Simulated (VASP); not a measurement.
# MnAl12 (Im-3) in VASP: notebook

Runs on MnAl12. Level: PBEsol. Tasks: relaxation of the atoms.

All numbers are computed with VASP 6.6.1; they aren't measurements. Logs are shortened: lines on timing, memory, paths and dates and some standing lists are left out, and cuts for length are marked.

## 1. The cell of the first run

The structure is cubic, space group Im-3 (No. 204). Conventional cell: a = 7.192 Å, b = 7.192 Å, c = 7.192 Å, α = 90.00°, β = 90.00°, γ = 90.00°. Mn (site symmetry m-3) has 12 Al at 2.57 Å within 3.4 Å. Al (site symmetry m) has 1 Mn at 2.57 Å and 10 Al at 2.65 to 2.79 Å within 3.4 Å.

## 2. Relaxation of the atoms, PBEsol (14.31 Å³/atom)

INCAR reads:

```
SYSTEM = MnAl12
ALGO     = Fast           ! electronic algorithm
EDIFF    = 1E-7           ! SCF threshold, eV
EDIFFG   = -0.01          ! ionic threshold
ENCUT    = 520            ! plane-wave cutoff, eV
GGA      = PS             ! functional
IBRION   = 2              ! ionic algorithm
ISIF     = 2              ! what is computed and relaxed
ISMEAR   = 0              ! smearing method
KPAR     = 4            
LASPH    = .TRUE.         ! aspherical terms in the spheres
LCHARG   = .FALSE.        ! write CHGCAR
LREAL    = .FALSE.        ! projectors in reciprocal space
LWAVE    = .FALSE.        ! write WAVECAR
NELM     = 100            ! most SCF steps
NSW      = 50             ! ionic steps
PREC     = Accurate       ! precision mode
SIGMA    = 0.1            ! smearing width, eV
```

KPOINTS reads:

```
k-points
0
G
  8 8 8
  0 0 0
```

POSCAR reads:

```
MnAl12
1.0
   -3.5961354883      3.5961354883      3.5961354883
    3.5961354883     -3.5961354883      3.5961354883
    3.5961354883      3.5961354883     -3.5961354883
Mn Al
1 12
Direct
    0.0000000000      0.0000000000      0.0000000000
    0.3063511143      0.1221284573      0.8157773430
    0.6936488857      0.8778715427      0.1842226570
    0.6936488857      0.5094262287      0.8157773430
    0.3063511143      0.4905737713      0.1842226570
    0.1221284573      0.8157773430      0.3063511143
    0.8778715427      0.1842226570      0.6936488857
    0.5094262287      0.8157773430      0.6936488857
    0.4905737713      0.1842226570      0.3063511143
    0.8157773430      0.3063511143      0.1221284573
    0.1842226570      0.6936488857      0.8778715427
    0.8157773430      0.6936488857      0.5094262287
    0.1842226570      0.3063511143      0.4905737713
```

Potentials or basis: VASP PAW PBE potentials, release 64 (Mn_pv, Al).

Command:

```bash
> cat potpaw_PBE.64/Mn_pv/POTCAR potpaw_PBE.64/Al/POTCAR > POTCAR
> mpirun -np 4 vasp_std > vasp.out
```

OUTCAR:

```text
SYSTEM = MnAl12
   EDIFF = 1E-7
   EDIFFG = -0.01
   ENCUT = 520
   GGA = PS
   IBRION = 2
   ISIF = 2
   ISMEAR = 0
   LASPH = .TRUE.
   LREAL = .FALSE.
   NELM = 100
   NSW = 50
   PREC = Accurate

 ion  position               nearest neighbor table
   1  0.000  0.000  0.000-   8 2.57   9 2.57   4 2.57   5 2.57   6 2.57   7 2.57   2 2.57   3 2.57
                            10 2.57  11 2.57  12 2.57  13 2.57
   2  0.306  0.122  0.816-   1 2.57   5 2.65  10 2.67   8 2.67  13 2.67   6 2.67  12 2.72   7 2.72
                             9 2.72  11 2.72   4 2.79
   3  0.694  0.878  0.184-   1 2.57   4 2.65   7 2.67   9 2.67  12 2.67  11 2.67  13 2.72   8 2.72
                             6 2.72  10 2.72   5 2.79
   4  0.694  0.509  0.816-   1 2.57   3 2.65   7 2.67   9 2.67  13 2.67  10 2.67  11 2.72  12 2.72
                             6 2.72   8 2.72   2 2.79
   5  0.306  0.491  0.184-   1 2.57   2 2.65  12 2.67   8 2.67   6 2.67  11 2.67  10 2.72   7 2.72
                             9 2.72  13 2.72   3 2.79
   6  0.122  0.816  0.306-   1 2.57   9 2.65   5 2.67   2 2.67  12 2.67  10 2.67  11 2.72   3 2.72
                            13 2.72   4 2.72   8 2.79
   7  0.878  0.184  0.694-   1 2.57   8 2.65   4 2.67  13 2.67   3 2.67  11 2.67  10 2.72  12 2.72
                             5 2.72   2 2.72   9 2.79
   8  0.509  0.816  0.694-   1 2.57   7 2.65   2 2.67  11 2.67   5 2.67  13 2.67   4 2.72  12 2.72
                             3 2.72  10 2.72   6 2.79
   9  0.491  0.184  0.306-   1 2.57   6 2.65  12 2.67   3 2.67   4 2.67  10 2.67   2 2.72   5 2.72
                            11 2.72  13 2.72   7 2.79
  10  0.816  0.306  0.122-   1 2.57  13 2.65   9 2.67   2 2.67   4 2.67   6 2.67   5 2.72   3 2.72
                             7 2.72   8 2.72  12 2.79
  11  0.184  0.694  0.878-   1 2.57  12 2.65   8 2.67   3 2.67   5 2.67   7 2.67   4 2.72   9 2.72
                             6 2.72   2 2.72  13 2.79
  12  0.816  0.694  0.509-   1 2.57  11 2.65   6 2.67   3 2.67   9 2.67   5 2.67   2 2.72   4 2.72
                             7 2.72   8 2.72  10 2.79
  13  0.184  0.306  0.491-   1 2.57  10 2.65   4 2.67   2 2.67   7 2.67   8 2.67   3 2.72   5 2.72
                             9 2.72   6 2.72  11 2.79

  LATTYP: Found a body centered cubic cell.
 ALAT       =     7.1922709766

  Lattice vectors:

 A1 = (  -3.5961354883,   3.5961354883,   3.5961354883)
 A2 = (   3.5961354883,  -3.5961354883,   3.5961354883)
 A3 = (   3.5961354883,   3.5961354883,  -3.5961354883)

Analysis of symmetry for initial positions (statically):
=====================================================================
 Subroutine PRICEL returns:
 Original cell was already a primitive cell.

 Routine SETGRP: Setting up the symmetry group for a
 body centered cubic supercell.

 Subroutine GETGRP returns: Found 24 space group operations
 (whereof 24 operations were pure point group operations)
 out of a pool of 48 trial point group operations.

The static configuration has the point symmetry T_h .

Analysis of symmetry for dynamics (positions and initial velocities):
=====================================================================
 Subroutine PRICEL returns:
 Original cell was already a primitive cell.

 Routine SETGRP: Setting up the symmetry group for a
 body centered cubic supercell.

 Subroutine GETGRP returns: Found 24 space group operations
 (whereof 24 operations were pure point group operations)
 out of a pool of 48 trial point group operations.

The dynamic configuration has the point symmetry T_h .

 Subroutine INISYM returns: Found 24 space group operations
 (whereof 24 operations are pure point group operations),
 and found     1 'primitive' translations

----------------------------------------------------------------------------------------

                                     Primitive cell

  volume of cell :     186.0236

  direct lattice vectors                    reciprocal lattice vectors
    -3.596135488  3.596135488  3.596135488     0.000000000  0.139038143  0.139038143
     3.596135488 -3.596135488  3.596135488     0.139038143  0.000000000  0.139038143
     3.596135488  3.596135488 -3.596135488     0.139038143  0.139038143  0.000000000

  length of vectors
     6.228689377  6.228689377  6.228689377     0.196629627  0.196629627  0.196629627

  position of ions in fractional coordinates (direct lattice)
     0.000000000  0.000000000  0.000000000
     0.306351114  0.122128457  0.815777343
     0.693648886  0.877871543  0.184222657
     0.693648886  0.509426229  0.815777343
     0.306351114  0.490573771  0.184222657
[... 28 lines left out ...]

Automatic generation of k-mesh.
 Grid dimensions read from file:
 generate k-points for:    8    8    8

 Generating k-lattice:

  Cartesian coordinates                     Fractional coordinates (reciprocal lattice)
     0.000000000  0.017379768  0.017379768     0.125000000  0.000000000  0.000000000
     0.017379768  0.000000000  0.017379768     0.000000000  0.125000000  0.000000000
     0.017379768  0.017379768  0.000000000     0.000000000  0.000000000  0.125000000

  Length of vectors
     0.024578703  0.024578703  0.024578703

  Shift w.r.t. Gamma in fractional coordinates (k-lattice)
     0.000000000  0.000000000  0.000000000

 Subroutine IBZKPT returns following result:
 ===========================================

 Found     35 irreducible k-points:

 Following reciprocal coordinates:
            Coordinates               Weight
  0.000000  0.000000  0.000000      1.000000
  0.125000  0.000000  0.000000     12.000000
  0.250000  0.000000  0.000000     12.000000
  0.375000  0.000000  0.000000     12.000000
  0.500000  0.000000  0.000000      6.000000
  0.125000  0.125000  0.000000     24.000000
[... 16 lines left out ...]
  0.500000  0.500000  0.125000     12.000000
 -0.375000  0.500000  0.125000     24.000000
 [... further k-points ...]
   k-points           NKPTS =     35   k-points in BZ     NKDIM =     35   number of bands    NBANDS=     31
   number of dos      NEDOS =    301   number of ions     NIONS =     13
   total plane-waves  NPLWV = 110592
   dimension x,y,z NGX =    48 NGY =   48 NGZ =   48
   dimension x,y,z NGXF=    96 NGYF=   96 NGZF=   96
   ions per type =               1  12
   NGX,Y,Z   is equivalent  to a cutoff of  12.81, 12.81, 12.81 a.u.
   NGXF,Y,Z  is equivalent  to a cutoff of  25.62, 25.62, 25.62 a.u.
 SYSTEM =  MnAl12
   PREC   = accura    normal or accurate (medium, high low for compatibility)
   ISTART =      0    job   : 0-new  1-cont  2-samecut
   ICHARG =      2    charge: 1-file 2-atom 10-const
   ISPIN  =      1    spin polarized calculation?
   LNONCOLLINEAR =      F non collinear calculations
   LSORBIT =      F    spin-orbit coupling
   LASPH  =      T    aspherical Exc in radial PAW
   ENCUT  =  520.0 eV  38.22 Ry    6.18 a.u.  11.58 11.58 11.58*2*pi/ulx,y,z
   NELM   =    100;   NELMIN=  2; NELMDL= -5     # of ELM steps
   EDIFF  = 0.1E-06   stopping-criterion for ELM
   LREAL  =      F    real-space projection
   EDIFFG = -.1E-01   stopping-criterion for IOM
   NSW    =     50    number of steps for IOM
   IBRION =      2    ionic relax: 0-MD 1-quasi-New 2-CG
   NFREE  =      1    steps in history (QN), initial steepest desc. (CG)
   ISIF   =      2    stress and relaxation
   ISYM   =      2    0-nonsym 1-usesym 2-fastsym
   POTIM  = 0.5000    time-step for ionic-motion
   TEBEG  =    0.0;   TEEND  =   0.0 temperature during run
   PSTRESS=    0.0 pullay stress
   NELECT =      49.0000    total number of electrons
   NUPDOWN=      -1.0000    fix difference up-down
   EMIN   =  10.00;   EMAX   =-10.00  energy-range for DOS
   EFERMI =   0.00;   METHOD = LEGACY
   ISMEAR =     0;   SIGMA  =   0.10  broadening in eV -4-tet -1-fermi 0-gaus
   EFERMI_NEDOS =   21; number of points for ismear=-14 and -15
   IALGO  =     68    algorithm
   IMIX   =      4    mixing-type and parameters
     AMIX     =   0.40;   BMIX     =  1.00
     AMIX_MAG =   1.60;   BMIX_MAG =  1.00
  volume/ion in A,a.u.               =      14.31        96.57
  Fermi-wavevector in a.u.,A,eV,Ry     =   1.049424  1.983123 14.983958  1.101290
  Thomas-Fermi vector in A             =   2.184386
   LORBIT       =      0    0 simple, 1 ext, 2 COOP (PROOUT), +10 PAW based schemes
   GGA     = PS    functional components
   LHFCALC =     F    Hartree Fock is set to
   AEXX    =    0.0000 exact exchange contribution
   IVDW    =     0    specifies the selected vdW correction
   LEPSILON=     F    determine dielectric tensor
   LRPA    =     F    only Hartree local field effects (RPA)
 conjugate gradient relaxation of ions
 non-spin polarized calculation
 RMM-DIIS sequential band-by-band and
 Gauss-broadening in eV      SIGMA  =   0.10
  energy-cutoff  :      520.00
  volume of cell :      186.02
 maximum number of plane-waves:      5034
 NGX is ok and might be reduce to    48
   NGX = 23   NGY = 23   NGZ = 23

--------------------------------------- Ionic step        1  -------------------------------------------

 number of electron      49.0000011 magnetization

 Free energy of the ion-electron system (eV)
  ---------------------------------------------------
  ext. energy  EPLUGINS =         0.00000000
  ---------------------------------------------------
  free energy    TOTEN  =       -59.42874406 eV

  energy without entropy =      -59.41544440  energy(sigma->0) =      -59.42209423

------------------------ aborting loop because EDIFF is reached ----------------------------------------

  FORCE on cell =-STRESS in cart. coord.  units (eV):
  Direction    XX          YY          ZZ          XY          YZ          ZX
  --------------------------------------------------------------------------------------
  -------------------------------------------------------------------------------------
  Total       13.2043168     13.2043168     13.2043168      0.0000000      0.0000000      0.0000000
  in kB      113.7256401    113.7256401    113.7256401      0.0000000      0.0000000      0.0000000
  external PRESSURE =     113.7256401 kB  Pullay stress =       0.0000000 kB
[... 128 lines left out ...]
--------------------------------------- Ionic step        4  -------------------------------------------

 number of electron      49.0000011 magnetization

 Free energy of the ion-electron system (eV)
  ---------------------------------------------------
  ext. energy  EPLUGINS =         0.00000000
  ---------------------------------------------------
  free energy    TOTEN  =       -59.43118820 eV

  energy without entropy =      -59.41796690  energy(sigma->0) =      -59.42457755

 E-fermi :   9.1320     XC(G=0): -10.8847

 val. band max:        9.1137566334   @ k =   0.0000   0.0000   0.0000
 cond. band min:       9.1331279090   @ k =  -0.3750   0.3750   0.3750
 fundamental gap:      0.0193712755
 Fermi energy:         9.1319529425

 k-point     1 :       0.0000    0.0000    0.0000
  band No.  band energies     occupation
      1     -38.2707      2.00000
      2     -38.2707      2.00000
      3     -38.2707      2.00000
      4      -2.5320      2.00000
      5       2.4871      2.00000
      6       2.4871      2.00000
[... 805 lines left out ...]
     30      10.7256      0.00000
     31      11.1174      0.00000

 [... further k-points ...]
[... 5 lines left out ...]
  --------------------------------------------------------------------------------------
  -------------------------------------------------------------------------------------
  Total       13.0809378     13.0809378     13.0809378      0.0000000      0.0000000      0.0000000
  in kB      112.6630061    112.6630061    112.6630061      0.0000000      0.0000000      0.0000000
  external PRESSURE =     112.6630061 kB  Pullay stress =       0.0000000 kB
[... 28 lines left out ...]
  FREE ENERGIE OF THE ION-ELECTRON SYSTEM (eV)
  ---------------------------------------------------
  free  energy   TOTEN  =       -59.4311882042 eV

  energy  without entropy=      -59.4179668983  energy(sigma->0) =      -59.42457755

 reached required accuracy - stopping structural energy minimisation
```

Run time: 3.9 min. Hardware: 4 MPI ranks of Intel Xeon Platinum 8259CL at 2.50GHz (Skylake/Cascade Lake), shared host; peak memory 0.44 GiB.

What came out:

* Free energy: -59.4312 eV
* Energy gained by relaxing: 0.2 meV/atom
* Ionic steps: 4
* Pressure after relaxing: 11.3 GPa
* Largest force after relaxing: 0.007 eV/Å
* Band gap on the k mesh: zero (an odd number of electrons rules out a gap without spin polarisation)

Forces on the atoms (eV/Å):
```
Mn   0.000  0.000  0.000
Al   0.007  0.000  0.000
Al  -0.007  0.000  0.000
Al   0.007  0.000  0.000
Al  -0.007  0.000  0.000
Al   0.000  0.000  0.007
Al   0.000  0.000 -0.007
Al   0.000  0.000  0.007
Al   0.000  0.000 -0.007
Al   0.000  0.007  0.000
Al   0.000 -0.007  0.000
Al   0.000  0.007  0.000
Al   0.000 -0.007  0.000
```

The path:
```
step  energy change (eV)  largest force (eV/Å)  pressure (GPa)
   1              0.0000                0.0583           11.37
   2             -0.0015                0.0336           11.33
   3             -0.0021                0.0289           11.28
   4             -0.0024                0.0069           11.27
```

Final structure:
```
Mn Al
1.0
    -3.59614    3.59614    3.59614
     3.59614   -3.59614    3.59614
     3.59614    3.59614   -3.59614
Mn Al
1 12
Direct
  0.00000 0.00000 0.00000
  0.30713 0.12341 0.81628
  0.69287 0.87659 0.18372
  0.69287 0.50915 0.81628
  0.30713 0.49085 0.18372
  0.12341 0.81628 0.30713
  0.87659 0.18372 0.69287
  0.50915 0.81628 0.69287
  0.49085 0.18372 0.30713
  0.81628 0.30713 0.12341
  0.18372 0.69287 0.87659
  0.81628 0.69287 0.50915
  0.18372 0.30713 0.49085
```

Levels at points of the mesh, in eV from the Fermi level:
```csv
k point,band 22,band 23,band 24,band 25,band 26,band 27,band 28,band 29
"(0.00, 0.00, 0.00)",-0.95,-0.95,-0.95,-0.02,1.41,1.41,3.32,3.32
"(0.50, 0.00, 0.00)",-1.46,-0.67,-0.49,-0.36,0.44,0.44,0.70,1.30
"(0.50, 0.50, 0.50)",-1.03,1.54,1.54,1.54,1.62,1.62,1.62,1.64
```

Caveat: the PAW data sets were made with another functional, which shifts forces and pressure a little; the run has no spin polarisation.

## 3. Relaxation of the atoms, PBEsol (13.84 Å³/atom)

This run uses another cell than the first one, of 13.84 Å³/atom.

INCAR reads:

```
SYSTEM = MnAl12
ALGO = Fast
EDIFF = 1E-6
EDIFFG = -0.01
ENCUT = 520
GGA = PS
IBRION = 2
ISIF = 2
ISMEAR = 0
KPAR = 4
LASPH = .True.
LCHARG = .False.
LREAL = .False.
LWAVE = .False.
NELM = 100
NSW = 50
PREC = Accurate
SIGMA = 0.1
```

KPOINTS reads:

```
k-points
0
Gamma
  8 8 8
  0 0 0
```

POSCAR reads:

```
MnAl12
1.0
   -3.5561751198      3.5561751198      3.5561751198
    3.5561751198     -3.5561751198      3.5561751198
    3.5561751198      3.5561751198     -3.5561751198
Mn Al
1 12
Direct
    0.0000000000      0.0000000000      0.0000000000
    0.3070510111      0.1232692704      0.8162182593
    0.6929489889      0.8767307296      0.1837817407
    0.6929489889      0.5091672483      0.8162182593
    0.3070510111      0.4908327517      0.1837817407
    0.1232692704      0.8162182593      0.3070510111
    0.8767307296      0.1837817407      0.6929489889
    0.5091672483      0.8162182593      0.6929489889
    0.4908327517      0.1837817407      0.3070510111
    0.8162182593      0.3070510111      0.1232692704
    0.1837817407      0.6929489889      0.8767307296
    0.8162182593      0.6929489889      0.5091672483
    0.1837817407      0.3070510111      0.4908327517
```

Potentials or basis: VASP PAW PBE potentials, release 64 (Mn_pv, Al).

Command:

```bash
> cat potpaw_PBE.64/Mn_pv/POTCAR potpaw_PBE.64/Al/POTCAR > POTCAR
> mpirun -np 4 vasp_std > vasp.out
```

Run time: 5.6 min. Hardware: 4 MPI ranks of Oxide Virtual Turin-like, shared host; peak memory 0.41 GiB.

Results (log left out):

```yaml
Free_energy: -58.9049 eV
Energy_gained_by_relaxing: 0.2 meV/atom
Ionic_steps: 4
Pressure_after_relaxing: 16.3 GPa
Largest_force_after_relaxing: 0.006 eV/Å
Band_gap_on_the_k_mesh: zero (an odd number of electrons rules out a gap without spin polarisation)
```

Forces in eV/Å, atoms in the order of the input:
```
Mn   0.000  0.000  0.000
Al   0.004  0.000 -0.003
Al  -0.004  0.000  0.003
Al   0.004  0.000  0.003
Al  -0.004  0.000 -0.003
Al   0.000 -0.003  0.004
Al   0.000  0.003 -0.004
Al   0.000  0.003  0.004
Al   0.000 -0.003 -0.004
Al  -0.003  0.004  0.000
Al   0.003 -0.004  0.000
Al   0.003  0.004  0.000
Al  -0.003 -0.004  0.000
```

Step by step:
```
step  energy change (eV)  largest force (eV/Å)  pressure (GPa)
   1              0.0000                0.0632           16.42
   2             -0.0017                0.0335           16.41
   3             -0.0021                0.0326           16.39
   4             -0.0025                0.0055           16.32
```

Final structure:
```
Mn Al
1.0
    -3.55618    3.55618    3.55618
     3.55618   -3.55618    3.55618
     3.55618    3.55618   -3.55618
Mn Al
1 12
Direct
  0.00000 0.00000 0.00000
  0.30786 0.12461 0.81675
  0.69214 0.87539 0.18325
  0.69214 0.50889 0.81675
  0.30786 0.49111 0.18325
  0.12461 0.81675 0.30786
  0.87539 0.18325 0.69214
  0.50889 0.81675 0.69214
  0.49111 0.18325 0.30786
  0.81675 0.30786 0.12461
  0.18325 0.69214 0.87539
  0.81675 0.69214 0.50889
  0.18325 0.30786 0.49111
```

Levels at points of the mesh, in eV from the Fermi level:
```tsv
k point	band 22	band 23	band 24	band 25	band 26	band 27	band 28	band 29
(0.00, 0.00, 0.00)	-0.98	-0.98	-0.98	-0.09	1.46	1.46	3.41	3.41
(0.50, 0.00, 0.00)	-1.49	-0.69	-0.52	-0.36	0.46	0.49	0.68	1.32
(0.50, 0.50, 0.50)	-1.06	1.55	1.55	1.55	1.65	1.65	1.65	1.70
```

Caveat: the PAW data sets were made with another functional, which shifts forces and pressure a little; the run has no spin polarisation.

The gap in the log of VASP goes by the Fermi energy; the results here count the filled bands.